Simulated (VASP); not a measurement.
# ZrHg (P4/mmm) in VASP: further runs

ZrHg is run at these levels: PBEsol; tasks: electric field gradients.

Everything below comes from runs of VASP 6.6.1. Logs are shortened: lines on timing, memory, paths and dates and some standing lists are left out, and cuts for length are marked.

### Step 1. The cell of the first run

It takes space group P4/mmm (No. 123, tetragonal). The conventional cell has a = 3.104 Å, b = 3.104 Å, c = 4.114 Å, α = 90.00°, β = 90.00°, γ = 90.00°. Within 4.2 Å of Zr (site symmetry 4/mmm) lie 8 Hg at 3.01 Å and 6 Zr at 3.10 to 4.11 Å. Within 4.2 Å of Hg (site symmetry 4/mmm) lie 8 Zr at 3.01 Å and 6 Hg at 3.10 to 4.11 Å.

### Step 2. Electric field gradients, PBEsol (19.82 Å³/atom)

File INCAR:

```
SYSTEM = ZrHg
  PREC = Accurate
  ENCUT = 520
  EDIFF = 1E-8
  ISMEAR = -1
  SIGMA = 0.03
  LREAL = .FALSE.
  LASPH = .TRUE.
  NELM = 100
  ALGO = Normal
  ISIF = 2
  LWAVE = .FALSE.
  LCHARG = .FALSE.
  GGA = PS
  LEFG = .TRUE.
  NBANDS = 19
```

File KPOINTS:

```
Automatic mesh
0
G
  13 13 10
  0 0 0
```

File POSCAR:

```
ZrHg
1.0
    3.1044677592      0.0000000000      0.0000000000
    0.0000000000      3.1044677592      0.0000000000
    0.0000000000      0.0000000000      4.1136417400
Zr Hg
1 1
Direct
    0.5000000000      0.5000000000      0.5000000000
    0.0000000000      0.0000000000      0.0000000000
```

Potentials or basis: VASP PAW PBE potentials, release 64 (Zr_sv, Hg).

Run with:

```
cat potpaw_PBE.64/Zr_sv/POTCAR potpaw_PBE.64/Hg/POTCAR > POTCAR
mpirun -np 1 vasp_std > vasp.out
```

OUTCAR:

```text
SYSTEM = ZrHg
   PREC = Accurate
   ENCUT = 520
   EDIFF = 1E-8
   ISMEAR = -1
   LREAL = .FALSE.
   LASPH = .TRUE.
   NELM = 100
   ISIF = 2
   GGA = PS

 ion  position               nearest neighbor table
   1  0.500  0.500  0.500-   2 3.01   2 3.01   2 3.01   2 3.01   2 3.01   2 3.01   2 3.01   2 3.01

   2  0.000  0.000  0.000-   1 3.01   1 3.01   1 3.01   1 3.01   1 3.01   1 3.01   1 3.01   1 3.01

  LATTYP: Found a simple tetragonal cell.
 ALAT       =     3.1044677592
 C/A-ratio  =     1.3250714967

  Lattice vectors:

 A1 = (   3.1044677592,   0.0000000000,   0.0000000000)
 A2 = (   0.0000000000,   3.1044677592,   0.0000000000)
 A3 = (   0.0000000000,   0.0000000000,   4.1136417400)

Analysis of symmetry for initial positions (statically):
=====================================================================
 Subroutine PRICEL returns:
 Original cell was already a primitive cell.

 Routine SETGRP: Setting up the symmetry group for a
 simple tetragonal supercell.

 Subroutine GETGRP returns: Found 16 space group operations
 (whereof 16 operations were pure point group operations)
 out of a pool of 16 trial point group operations.

The static configuration has the point symmetry D_4h.

Analysis of symmetry for dynamics (positions and initial velocities):
=====================================================================
 Subroutine PRICEL returns:
 Original cell was already a primitive cell.

 Routine SETGRP: Setting up the symmetry group for a
 simple tetragonal supercell.

 Subroutine GETGRP returns: Found 16 space group operations
 (whereof 16 operations were pure point group operations)
 out of a pool of 16 trial point group operations.

The dynamic configuration has the point symmetry D_4h.

 Subroutine INISYM returns: Found 16 space group operations
 (whereof 16 operations are pure point group operations),
 and found     1 'primitive' translations

----------------------------------------------------------------------------------------

                                     Primitive cell

  volume of cell :      39.6461

  direct lattice vectors                    reciprocal lattice vectors
     3.104467759  0.000000000  0.000000000     0.322116407  0.000000000  0.000000000
     0.000000000  3.104467759  0.000000000     0.000000000  0.322116407  0.000000000
     0.000000000  0.000000000  4.113641740     0.000000000  0.000000000  0.243093605

  length of vectors
     3.104467759  3.104467759  4.113641740     0.322116407  0.322116407  0.243093605

  position of ions in fractional coordinates (direct lattice)
     0.500000000  0.500000000  0.500000000
     0.000000000  0.000000000  0.000000000

  ion indices of the primitive-cell ions
   primitive index   ion index
                 1           1
                 2           2

----------------------------------------------------------------------------------------

 KPOINTS: Automatic mesh

Automatic generation of k-mesh.
 Grid dimensions read from file:
 generate k-points for:   13   13   10

 Generating k-lattice:

  Cartesian coordinates                     Fractional coordinates (reciprocal lattice)
     0.024778185  0.000000000  0.000000000     0.076923077  0.000000000  0.000000000
     0.000000000  0.024778185  0.000000000     0.000000000  0.076923077  0.000000000
     0.000000000  0.000000000  0.024309360     0.000000000  0.000000000  0.100000000

  Length of vectors
     0.024778185  0.024778185  0.024309360

  Shift w.r.t. Gamma in fractional coordinates (k-lattice)
     0.000000000  0.000000000  0.000000000

 Subroutine IBZKPT returns following result:
 ===========================================

 Found    168 irreducible k-points:

 Following reciprocal coordinates:
            Coordinates               Weight
  0.000000  0.000000  0.000000      1.000000
  0.076923  0.000000  0.000000      4.000000
  0.153846  0.000000  0.000000      4.000000
  0.230769  0.000000  0.000000      4.000000
  0.307692  0.000000  0.000000      4.000000
  0.384615  0.000000  0.000000      4.000000
[... 16 lines left out ...]
  0.307692  0.307692  0.000000      4.000000
  0.384615  0.307692  0.000000      8.000000
 [... further k-points ...]
   k-points           NKPTS =    168   k-points in BZ     NKDIM =    168   number of bands    NBANDS=     19
   number of dos      NEDOS =    301   number of ions     NIONS =      2
   total plane-waves  NPLWV =  18432
   dimension x,y,z NGX =    24 NGY =   24 NGZ =   32
   dimension x,y,z NGXF=    48 NGYF=   48 NGZF=   64
   ions per type =               1   1
   NGX,Y,Z   is equivalent  to a cutoff of  12.85, 12.85, 12.93 a.u.
   NGXF,Y,Z  is equivalent  to a cutoff of  25.70, 25.70, 25.86 a.u.
 SYSTEM =  ZrHg
   PREC   = accura    normal or accurate (medium, high low for compatibility)
   ISTART =      0    job   : 0-new  1-cont  2-samecut
   ICHARG =      2    charge: 1-file 2-atom 10-const
   ISPIN  =      1    spin polarized calculation?
   LNONCOLLINEAR =      F non collinear calculations
   LSORBIT =      F    spin-orbit coupling
   LASPH  =      T    aspherical Exc in radial PAW
   ENCUT  =  520.0 eV  38.22 Ry    6.18 a.u.   5.77  5.77  7.65*2*pi/ulx,y,z
   NELM   =    100;   NELMIN=  2; NELMDL= -5     # of ELM steps
   EDIFF  = 0.1E-07   stopping-criterion for ELM
   LREAL  =      F    real-space projection
   EDIFFG = 0.1E-06   stopping-criterion for IOM
   NSW    =      0    number of steps for IOM
   IBRION =     -1    ionic relax: 0-MD 1-quasi-New 2-CG
   NFREE  =      0    steps in history (QN), initial steepest desc. (CG)
   ISIF   =      2    stress and relaxation
   ISYM   =      2    0-nonsym 1-usesym 2-fastsym
   POTIM  = 0.5000    time-step for ionic-motion
   TEBEG  =    0.0;   TEEND  =   0.0 temperature during run
   PSTRESS=    0.0 pullay stress
   NELECT =      24.0000    total number of electrons
   NUPDOWN=      -1.0000    fix difference up-down
   EMIN   =  10.00;   EMAX   =-10.00  energy-range for DOS
   EFERMI =   0.00;   METHOD = LEGACY
   ISMEAR =    -1;   SIGMA  =   0.03  broadening in eV -4-tet -1-fermi 0-gaus
   EFERMI_NEDOS =   21; number of points for ismear=-14 and -15
   IALGO  =     38    algorithm
   IMIX   =      4    mixing-type and parameters
     AMIX     =   0.40;   BMIX     =  1.00
     AMIX_MAG =   1.60;   BMIX_MAG =  1.00
  volume/ion in A,a.u.               =      19.82       133.77
  Fermi-wavevector in a.u.,A,eV,Ry     =   1.384878  2.617041 26.094454  1.917888
  Thomas-Fermi vector in A             =   2.509341
   LORBIT       =      0    0 simple, 1 ext, 2 COOP (PROOUT), +10 PAW based schemes
   GGA     = PS    functional components
   LHFCALC =     F    Hartree Fock is set to
   AEXX    =    0.0000 exact exchange contribution
   IVDW    =     0    specifies the selected vdW correction
   LEPSILON=     F    determine dielectric tensor
   LRPA    =     F    only Hartree local field effects (RPA)
 non-spin polarized calculation
  energy-cutoff  :      520.00
  volume of cell :       39.65
 maximum number of plane-waves:      1084
 NGX is ok and might be reduce to    24
   NGX = 11   NGY = 11   NGZ = 15

 number of electron      23.9999996 magnetization

 Free energy of the ion-electron system (eV)
  ---------------------------------------------------
  ext. energy  EPLUGINS =         0.00000000
  ---------------------------------------------------
  free energy    TOTEN  =       -10.22621915 eV

  energy without entropy =      -10.21953642  energy(sigma->0) =      -10.22287779

 E-fermi :   7.5154     XC(G=0): -12.0276

 val. band max:        7.5089214170   @ k =   0.3846   0.0769   0.3000
 cond. band min:       7.5223341072   @ k =   0.3077   0.2308   0.1000
 fundamental gap:      0.0134126902
 Fermi energy:         7.5153508987

 k-point     1 :       0.0000    0.0000    0.0000
  band No.  band energies     occupation
      1     -41.2252      2.00000
      2     -19.4138      2.00000
      3     -18.9073      2.00000
      4     -18.9073      2.00000
      5      -1.6633      2.00000
      6      -0.9603      2.00000
[... 11 lines left out ...]
     18      15.5255      0.00000
     19      16.6495      0.00000

 k-point     2 :       0.0769    0.0000    0.0000
  band No.  band energies     occupation
      1     -41.2212      2.00000
      2     -19.4097      2.00000
      3     -18.9508      2.00000
      4     -18.9037      2.00000
      5      -1.5451      2.00000
      6      -0.9086      2.00000
[... 476 lines left out ...]
 k-point    24 :       0.3846    0.3077    0.0000
  band No.  band energies     occupation
      1     -41.1179      2.00000
      2     -19.4669      2.00000
      3     -19.3156      2.00000
      4     -19.2910      2.00000
      5      -0.6166      2.00000
      6      -0.4209      2.00000
[... 11 lines left out ...]
     18      16.1013      0.00000
     19      17.3565      0.00000

 [... further k-points ...]
[... 5 lines left out ...]
  --------------------------------------------------------------------------------------
  -------------------------------------------------------------------------------------
  Total        1.0542482      1.0542482      1.5950959      0.0000000      0.0000000      0.0000000
  in kB       42.6042273     42.6042273     64.4609343      0.0000000      0.0000000      0.0000000
  external PRESSURE =      49.8897963 kB  Pullay stress =       0.0000000 kB

 VOLUME and BASIS-vectors are now :
 -----------------------------------------------------------------------------
  energy-cutoff  :      520.00
  volume of cell :       39.65
      direct lattice vectors                 reciprocal lattice vectors
     3.104467759  0.000000000  0.000000000     0.322116407  0.000000000  0.000000000
     0.000000000  3.104467759  0.000000000     0.000000000  0.322116407  0.000000000
     0.000000000  0.000000000  4.113641740     0.000000000  0.000000000  0.243093605

 POSITION                                       TOTAL-FORCE (eV/Angst)
 -----------------------------------------------------------------------------------
      1.55223      1.55223      2.05682         0.000000      0.000000      0.000000
      0.00000      0.00000      0.00000         0.000000      0.000000      0.000000
 -----------------------------------------------------------------------------------
    total drift:                                0.000000      0.000000     -0.000000

  FREE ENERGIE OF THE ION-ELECTRON SYSTEM (eV)
  ---------------------------------------------------
  free  energy   TOTEN  =       -10.2262191504 eV

  energy  without entropy=      -10.2195364227  energy(sigma->0) =      -10.22287779

 Electric field gradients (V/A^2)
---------------------------------------------------------------------
 ion       V_xx      V_yy      V_zz      V_xy      V_xz      V_yz
---------------------------------------------------------------------
   1     -10.561   -10.561    21.123    -0.000     0.000    -0.000
   2     136.568   136.568  -273.136    -0.000     0.000     0.000
---------------------------------------------------------------------

 Electric field gradients after diagonalization (V/A^2)
 (convention: |V_zz| > |V_xx| > |V_yy|)
----------------------------------------------------------------------
 ion       V_xx      V_yy      V_zz     asymmetry (V_yy - V_xx)/ V_zz
----------------------------------------------------------------------
   1     -10.561   -10.561    21.123       0.000
   2     136.568   136.568  -273.136       0.000
----------------------------------------------------------------------

           NMR quadrupolar parameters

 Cq : quadrupolar parameter    Cq=e*Q*V_zz/h
 eta: asymmetry parameters     (V_yy - V_xx)/ V_zz
 Q  : nuclear electric quadrupole moment in mb (millibarn)
----------------------------------------------------------------------
 ion       Cq(MHz)       eta       Q (mb)
----------------------------------------------------------------------
   1       0.051       0.000       1.000
   2      -0.660       0.000       1.000
----------------------------------------------------------------------
```

It took 32 s on 1 thread of Intel Xeon 8481C, shared host; peak memory 0.25 GiB.

What came out:

```yaml
Free_energy: -10.2262 eV
Pressure: 5.0 GPa
Band_gap_on_the_k_mesh: zero (bands 12 and 13 overlap by 1.51 eV)
Largest_electric_field_gradient_by_atom: Zr +21.1; Hg -273.1 V/Å²
```

Electric field gradients, principal values (V/Å²):
| atom | least | middle | greatest (by size) |
| --- | --- | --- | --- |
| 1 Zr | -10.561 | -10.561 | 21.123 |
| 2 Hg | 136.568 | 136.568 | -273.136 |

Caveat: the cell stands under pressure; without QUAD_EFG the Cq values of the log hold for a quadrupole moment of 1 mb, not for the nuclei; the PAW data sets were made with another functional, which shifts forces and pressure a little; spin-orbit coupling is left out, which moves the levels of the heavy elements.

### Step 3. Electric field gradients, PBEsol (20.44 Å³/atom)

This run uses another cell than the first one, of 20.44 Å³/atom.

File INCAR:

```
SYSTEM = ZrHg
PREC     = Accurate       ! precision mode
ENCUT    = 520            ! plane-wave cutoff, eV
EDIFF    = 1E-8           ! SCF threshold, eV
ISMEAR   = -1             ! smearing method
SIGMA    = 0.03           ! smearing width, eV
LREAL    = .FALSE.        ! projectors in reciprocal space
LASPH    = .TRUE.         ! aspherical terms in the spheres
NELM     = 60             ! most SCF steps
ALGO     = Normal         ! electronic algorithm
ISIF     = 2              ! what is computed and relaxed
LWAVE    = .FALSE.        ! write WAVECAR
LCHARG   = .FALSE.        ! write CHGCAR
GGA      = PS             ! functional
LEFG     = .TRUE.       
NBANDS   = 19             ! bands
```

File KPOINTS:

```
regular mesh
0
G
  13 13 10
  0 0 0
```

File POSCAR:

```
ZrHg
1.0
    3.1364748378      0.0000000000      0.0000000000
    0.0000000000      3.1364748378      0.0000000000
    0.0000000000      0.0000000000      4.1560534075
Zr Hg
1 1
Direct
    0.5000000000      0.5000000000      0.5000000000
    0.0000000000      0.0000000000      0.0000000000
```

Potentials or basis: VASP PAW PBE potentials, release 64 (Zr_sv, Hg).

Run with:

```
cat potpaw_PBE.64/Zr_sv/POTCAR potpaw_PBE.64/Hg/POTCAR > POTCAR
mpirun -np 1 vasp_std > vasp.out
```

OUTCAR:

```text
SYSTEM = ZrHg
   PREC = Accurate
   ENCUT = 520
   EDIFF = 1E-8
   ISMEAR = -1
   LREAL = .FALSE.
   LASPH = .TRUE.
   NELM = 60
   ISIF = 2
   GGA = PS

 ion  position               nearest neighbor table
   1  0.500  0.500  0.500-   2 3.04   2 3.04   2 3.04   2 3.04   2 3.04   2 3.04   2 3.04   2 3.04

   2  0.000  0.000  0.000-   1 3.04   1 3.04   1 3.04   1 3.04   1 3.04   1 3.04   1 3.04   1 3.04

  LATTYP: Found a simple tetragonal cell.
 ALAT       =     3.1364748378
 C/A-ratio  =     1.3250714966

  Lattice vectors:

 A1 = (   3.1364748378,   0.0000000000,   0.0000000000)
[... 742 lines left out ...]
  free  energy   TOTEN  =       -10.2494636502 eV

  energy  without entropy=      -10.2427129831  energy(sigma->0) =      -10.24608832

 Electric field gradients (V/A^2)
---------------------------------------------------------------------
 ion       V_xx      V_yy      V_zz      V_xy      V_xz      V_yz
---------------------------------------------------------------------
   1     -12.700   -12.700    25.400     0.000     0.000     0.000
   2     131.337   131.337  -262.674     0.000     0.000     0.000
---------------------------------------------------------------------

 Electric field gradients after diagonalization (V/A^2)
 (convention: |V_zz| > |V_xx| > |V_yy|)
----------------------------------------------------------------------
 ion       V_xx      V_yy      V_zz     asymmetry (V_yy - V_xx)/ V_zz
----------------------------------------------------------------------
   1     -12.700   -12.700    25.400       0.000
   2     131.337   131.337  -262.674       0.000
----------------------------------------------------------------------

           NMR quadrupolar parameters

 Cq : quadrupolar parameter    Cq=e*Q*V_zz/h
 eta: asymmetry parameters     (V_yy - V_xx)/ V_zz
 Q  : nuclear electric quadrupole moment in mb (millibarn)
----------------------------------------------------------------------
 ion       Cq(MHz)       eta       Q (mb)
----------------------------------------------------------------------
   1       0.061       0.000       1.000
   2      -0.635       0.000       1.000
----------------------------------------------------------------------
```

Run time: 33 s. Hardware: 1 thread of Intel Xeon 8481C, shared host; peak memory 0.26 GiB.

Results:

```
Free energy                             : -10.2495 eV
Pressure                                : 0.9 GPa
Band gap on the k mesh                  : zero (bands 12 and 13 overlap by 1.42 eV)
Largest electric field gradient by atom : Zr +25.4; Hg -262.7 V/Å²
```

Stress tensor (GPa, compression positive):
```
0.42 0.00 0.00
0.00 0.42 0.00
0.00 0.00 1.99
```

Electric field gradients, principal values (V/Å²):
```
atom    least   middle  greatest (by size)
1 Zr  -12.700  -12.700              25.400
2 Hg  131.337  131.337            -262.674
```

Caveat: without QUAD_EFG the Cq values of the log hold for a quadrupole moment of 1 mb, not for the nuclei; the PAW data sets were made with another functional, which shifts forces and pressure a little; spin-orbit coupling is left out, which moves the levels of the heavy elements.

(Part 1 of 2 ends here.)
